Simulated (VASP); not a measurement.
# Si in VASP: a series of runs, part 2 of 2

VASP 6.6.1.

**3. Single point, PBE**

File INCAR:

```
SYSTEM = Si
  PREC = Accurate
  ENCUT = 520
  EDIFF = 1E-7
  ISMEAR = 1
  SIGMA = 0.05
  LREAL = .FALSE.
  LASPH = .TRUE.
  NELM = 80
  ALGO = Normal
  ISIF = 2
  LWAVE = .FALSE.
  LCHARG = .FALSE.
  GGA = PE
  NBANDS = 8
```

File KPOINTS:

```
Automatic mesh
0
G
  16 16 14
  0 0 0
```

File POSCAR:

```
Si
1.0
    2.5270000000     -0.0126350000      0.0000000000
   -1.2744422300      2.1947635000      0.0000000000
    0.0000000000      0.0000000000      2.3730000000
Si
1
Direct
    0.0000000000      0.0000000000      0.0000000000
```

Potentials or basis: VASP PAW PBE potentials, release 64 (Si).

Run with:

```sh
cat potpaw_PBE.64/Si/POTCAR > POTCAR
mpirun -np 1 vasp_std > vasp.out
```

Wall time 1.7 min (1 thread of Intel Xeon 8259CL, shared host); peak memory 0.19 GiB.

The run converged. Its results:

- Free energy: -5.0031 eV
- Pressure: 20.7 GPa
- Band gap on the k mesh: zero (bands 2 and 3 overlap by 12.13 eV)

Stress tensor (GPa, compression positive):
```
20.88  0.30  0.00
 0.30 21.42  0.00
 0.00  0.00 19.69
```

Levels at points of the mesh, in eV from the Fermi level:
```tsv
k point	band 1	band 2	band 3	band 4	band 5	band 6
(0.00, 0.00, 0.00)	-15.20	7.57	8.88	11.45	11.70	12.50
(0.50, 0.00, 0.00)	-7.88	-7.54	5.46	6.45	14.59	15.91
(0.00, 0.50, 0.00)	-7.98	-7.58	5.66	6.56	14.51	15.90
(0.50, 0.50, 0.00)	-8.07	-7.61	5.86	6.68	14.43	15.88
(0.00, 0.00, 0.50)	-9.68	-8.03	15.55	15.74	15.92	15.99
(0.50, 0.00, 0.50)	-3.18	-2.28	-1.40	0.98	9.71	12.66
(0.00, 0.50, 0.50)	-3.21	-2.35	-1.51	0.94	9.91	12.83
(0.50, 0.50, 0.50)	-3.24	-2.42	-1.61	0.91	10.11	13.00
```

Caveat: the cell stands under pressure.

**4. Single point, PBE**

File INCAR:

```
SYSTEM = Si
PREC = Accurate
ENCUT = 520
EDIFF = 1E-6
ISMEAR = 1
SIGMA = 0.05
LREAL = .FALSE.
LASPH = .TRUE.
NELM = 100
ALGO = Normal
ISIF = 2
LWAVE = .FALSE.
LCHARG = .TRUE.
GGA = PE
LELF = .TRUE.
LVHAR = .TRUE.
NBANDS = 8
```

KPOINTS is that of step 3.

File POSCAR:

```
Si
1.0
    2.5270000000     -0.0063175000      0.0000000000
   -1.2689711150      2.1916047500      0.0000000000
    0.0000000000      0.0000000000      2.3730000000
Si
1
Direct
    0.0000000000      0.0000000000      0.0000000000
```

Potentials or basis: VASP PAW PBE potentials, release 64 (Si).

Run with:

```sh
cat potpaw_PBE.64/Si/POTCAR > POTCAR
mpirun -np 1 vasp_std > vasp.out
```

OUTCAR:

```text
SYSTEM = Si
   PREC = Accurate
   ENCUT = 520
   EDIFF = 1E-6
   ISMEAR = 1
   LREAL = .FALSE.
   LASPH = .TRUE.
   NELM = 100
   ISIF = 2
   GGA = PE

 ion  position               nearest neighbor table
   1  0.000  0.000  0.000-

  LATTYP: Found a simple monoclinic cell.
 ALAT       =     2.5215306939
 B/A-ratio  =     0.9410950284
 C/A-ratio  =     1.0021721738
 COS(beta)  =    -0.4967465816

  Lattice vectors:

 A1 = (   1.2580288850,   2.1852872500,   0.0000000000)
 A2 = (   0.0000000000,   0.0000000000,  -2.3730000000)
 A3 = (  -2.5270000000,   0.0063175000,   0.0000000000)

Analysis of symmetry for initial positions (statically):
=====================================================================
 Subroutine PRICEL returns:
 Original cell was already a primitive cell.

 Routine SETGRP: Setting up the symmetry group for a
 simple monoclinic supercell.

 Subroutine GETGRP returns: Found  4 space group operations
 (whereof  4 operations were pure point group operations)
 out of a pool of  4 trial point group operations.

The static configuration has the point symmetry C_2h.

[... 160 lines left out ...]
 val. band max:       11.2055776678   @ k =  -0.1875   0.4375   0.0714
 cond. band min:      11.2085198490   @ k =   0.2500   0.0625   0.0714
 fundamental gap:      0.0029421811
 Fermi energy:        11.2062882106

 k-point     1 :       0.0000    0.0000    0.0000
  band No.  band energies     occupation
      1      -3.9707      2.00000
      2      18.7985      0.00000
      3      20.1014      0.00000
      4      22.7378      0.00000
      5      22.8619      0.00000
      6      23.8184      0.00000
      7      24.0047      0.00000
      8      29.5290      0.00000
[... 243 lines left out ...]
 k-point    24 :      -0.1250    0.0625    0.0000
  band No.  band energies     occupation
      1      -3.6161      2.00000
      2      17.6902      0.00000
      3      19.7136      0.00000
      4      20.3969      0.00000
      5      21.4062      0.00000
      6      24.6950      0.00000
      7      26.1685      0.00000
      8      32.7843      0.00000

 [... further k-points ...]

------------------------ aborting loop because EDIFF is reached ----------------------------------------

  FORCE on cell =-STRESS in cart. coord.  units (eV):
  Direction    XX          YY          ZZ          XY          YZ          ZX
  --------------------------------------------------------------------------------------
  -------------------------------------------------------------------------------------
  Total        1.7247643      1.7604657      1.5798456      0.0003076      0.0000000      0.0000000
  in kB      210.5737584    214.9324757    192.8808521      0.0375601      0.0000000      0.0000000
  external PRESSURE =     206.1290287 kB  Pullay stress =       0.0000000 kB

 VOLUME and BASIS-vectors are now :
 -----------------------------------------------------------------------------
  energy-cutoff  :      520.00
  volume of cell :       13.12
      direct lattice vectors                 reciprocal lattice vectors
     2.527000000 -0.006317500  0.000000000     0.396299816  0.229463373  0.000000000
    -1.268971115  2.191604750  0.000000000     0.001142370  0.456948104  0.000000000
     0.000000000  0.000000000  2.373000000     0.000000000  0.000000000  0.421407501

 POSITION                                       TOTAL-FORCE (eV/Angst)
 -----------------------------------------------------------------------------------
      0.00000      0.00000      0.00000        -0.000000      0.000000      0.000000
 -----------------------------------------------------------------------------------
    total drift:                               -0.000000     -0.000000      0.000000

  FREE ENERGIE OF THE ION-ELECTRON SYSTEM (eV)
  ---------------------------------------------------
  free  energy   TOTEN  =        -5.0031397605 eV

  energy  without entropy=       -5.0031617311  energy(sigma->0) =       -5.00314708
```

OSZICAR:

```text
N       E                     dE             d eps       ncg     rms          rms(c)
DAV:   1    -0.238894968563E+01   -0.23889E+01   -0.18703E+03 18528   0.383E+02
DAV:   2    -0.499982081663E+01   -0.26109E+01   -0.24885E+01 23952   0.311E+01
DAV:   3    -0.501427178496E+01   -0.14451E-01   -0.14446E-01 19464   0.240E+00
DAV:   4    -0.501428553992E+01   -0.13755E-04   -0.13755E-04 27008   0.783E-02
DAV:   5    -0.501428554329E+01   -0.33724E-08   -0.37864E-08 19400   0.740E-04    0.365E+00
DAV:   6    -0.500754657383E+01    0.67390E-02   -0.15794E-03 20736   0.208E-01    0.212E+00
DAV:   7    -0.500315886515E+01    0.43877E-02   -0.37394E-03 19952   0.339E-01    0.174E-01
DAV:   8    -0.500314424281E+01    0.14622E-04   -0.21362E-04 20912   0.816E-02    0.517E-02
DAV:   9    -0.500314003808E+01    0.42047E-05   -0.13022E-05 22664   0.208E-02    0.161E-02
DAV:  10    -0.500313976054E+01    0.27755E-06   -0.69704E-07 14304   0.569E-03
   1 F= -.50031398E+01 E0= -.50031471E+01  d E =0.219706E-04
```

stdout:

```text
POSCAR found type information on POSCAR Si
 POSCAR found :  1 types and       1 ions
 scaLAPACK will be used
 LDA part: xc-table for (Slater+PW92), standard interpolation
 POSCAR, INCAR and KPOINTS ok, starting setup
 FFT: planning ... GRIDC
 FFT: planning ... GRID_SOFT
 FFT: planning ... GRID
 WAVECAR not read
 entering main loop
```

Run time: 91 s. Hardware: 1 thread of Intel Xeon 8259CL, shared host; peak memory 0.19 GiB.

Results:

```
Free energy            : -5.0031 eV
Pressure               : 20.6 GPa
Band gap on the k mesh : zero (bands 2 and 3 overlap by 12.13 eV)
```

Caveat: the cell stands under pressure.

**5. Single point, PBE**

File INCAR:

```
SYSTEM = Si
ALGO = Normal ; EDIFF = 1E-6
ENCUT = 520 ; GGA = PE
ISIF = 2 ; ISMEAR = 1
LASPH = .True. ; LCHARG = .True.
LELF = .True. ; LREAL = .False.
LVHAR = .True. ; LWAVE = .False.
NBANDS = 8 ; NELM = 100
PREC = Accurate ; SIGMA = 0.05
```

File KPOINTS:

```
k-points
0
Gamma
  16 16 14
  0 0 0
```

File POSCAR:

```
Si
1.0
    2.5270000000      0.0063175000      0.0000000000
   -1.2580288850      2.1852872500      0.0000000000
    0.0000000000      0.0000000000      2.3730000000
Si
1
Direct
    0.0000000000      0.0000000000      0.0000000000
```

Run with:

```sh
cat potpaw_PBE.64/Si/POTCAR > POTCAR
mpirun -np 1 vasp_std > vasp.out
```

It took 1.8 min on 1 thread of Intel Xeon 8259CL, shared host; peak memory 0.2 GiB.

It converged, with:

| Property | Result |
| --- | --- |
| Free energy | -5.0031 eV |
| Pressure | 20.6 GPa |
| Band gap on the k mesh | zero (bands 2 and 3 overlap by 12.13 eV) |

Stress tensor (GPa, compression positive):
```
21.06  0.00  0.00
 0.00 21.49  0.00
 0.00  0.00 19.29
```

Levels at points of the mesh, in eV from the Fermi level:
```tsv
k point	band 1	band 2	band 3	band 4	band 5	band 6	band 7
(0.00, 0.00, 0.00)	-15.18	7.59	8.90	11.53	11.66	12.61	12.80
(0.50, 0.00, 0.00)	-8.00	-7.57	5.78	6.64	14.49	15.91	18.46
(0.00, 0.50, 0.00)	-7.96	-7.56	5.68	6.58	14.53	15.92	18.48
(0.50, 0.50, 0.00)	-7.91	-7.54	5.58	6.52	14.57	15.92	18.51
(0.00, 0.00, 0.50)	-9.66	-8.01	15.66	15.82	15.84	15.95	17.29
(0.50, 0.00, 0.50)	-3.21	-2.36	-1.54	0.95	10.03	12.93	13.70
(0.00, 0.50, 0.50)	-3.19	-2.33	-1.49	0.96	9.93	12.85	13.63
(0.50, 0.50, 0.50)	-3.18	-2.29	-1.43	0.98	9.83	12.77	13.56
```

Caveat: the cell stands under pressure.

**6. Single point, PBE**

File INCAR:

```
PREC = Accurate
ENCUT = 520
EDIFF = 1E-6
ISMEAR = 1
SIGMA = 0.05
LREAL = F
LASPH = T
NELM = 100
ALGO = Normal
ISIF = 2
LWAVE = F
LCHARG = F
GGA = PE
NBANDS = 8
```

File KPOINTS:

```
Automatic mesh
0
Gamma
  16 16 14
```

File POSCAR:

```
Si
1.0
    2.5270000000      0.0126350000      0.0000000000
   -1.2525577700      2.1821285000      0.0000000000
    0.0000000000      0.0000000000      2.3730000000
Si
1
Direct
    0.0000000000      0.0000000000      0.0000000000
```

Potentials or basis: VASP PAW PBE potentials, release 64 (Si).

Run with:

```sh
cat potpaw_PBE.64/Si/POTCAR > POTCAR
mpirun -np 1 vasp_std > vasp.out
```

It took 92 s on 1 thread of Intel Xeon 8259CL, shared host; peak memory 0.19 GiB.

The run converged. Its results:

```yaml
Free_energy: -5.0031 eV
Pressure: 20.7 GPa
Band_gap_on_the_k_mesh: zero (bands 2 and 3 overlap by 12.13 eV)
```

Stress tensor (GPa, compression positive):
```
20.88 -0.30  0.00
-0.30 21.42  0.00
 0.00  0.00 19.69
```

Levels at points of the mesh, in eV from the Fermi level:
| k point | band 1 | band 2 | band 3 | band 4 | band 5 |
| --- | --- | --- | --- | --- | --- |
| (0.00, 0.00, 0.00) | -15.20 | 7.57 | 8.88 | 11.45 | 11.70 |
| (0.50, 0.00, 0.00) | -8.07 | -7.61 | 5.86 | 6.68 | 14.43 |
| (0.00, 0.50, 0.00) | -7.98 | -7.58 | 5.66 | 6.56 | 14.51 |
| (0.50, 0.50, 0.00) | -7.88 | -7.54 | 5.46 | 6.45 | 14.59 |
| (0.00, 0.00, 0.50) | -9.68 | -8.03 | 15.55 | 15.74 | 15.92 |
| (0.50, 0.00, 0.50) | -3.24 | -2.42 | -1.61 | 0.91 | 10.11 |
| (0.00, 0.50, 0.50) | -3.21 | -2.35 | -1.51 | 0.94 | 9.91 |
| (0.50, 0.50, 0.50) | -3.18 | -2.28 | -1.40 | 0.98 | 9.71 |

Caveat: the cell stands under pressure.

**7. Overview**

```csv
cell,gap on the mesh (eV),pressure (GPa)
"a = 2.527, b = 2.527, c = 2.373 Å, angles 90.0, 90.0, 120.0°, 1 atom",none,20.6
"a = 2.527, b = 2.538, c = 2.373 Å, angles 90.0, 90.0, 120.4°, 1 atom",none,20.7
"a = 2.527, b = 2.532, c = 2.373 Å, angles 90.0, 90.0, 120.2°, 1 atom",none,20.6
"a = 2.527, b = 2.522, c = 2.373 Å, angles 90.0, 90.0, 119.8°, 1 atom",none,20.6
"a = 2.527, b = 2.516, c = 2.373 Å, angles 90.0, 90.0, 119.6°, 1 atom",none,20.7
```

Alike in all rows: task single point; level PBE; potentials or basis VASP PAW PBE potentials, release 64 (Si); no spin polarisation; k mesh 16 × 16 × 14; cutoff (eV) 520; smearing methfessel-paxton 0.05 eV.

Caveats: the cell stands under pressure.

Absolute energies hang on the potentials; compare differences alone.
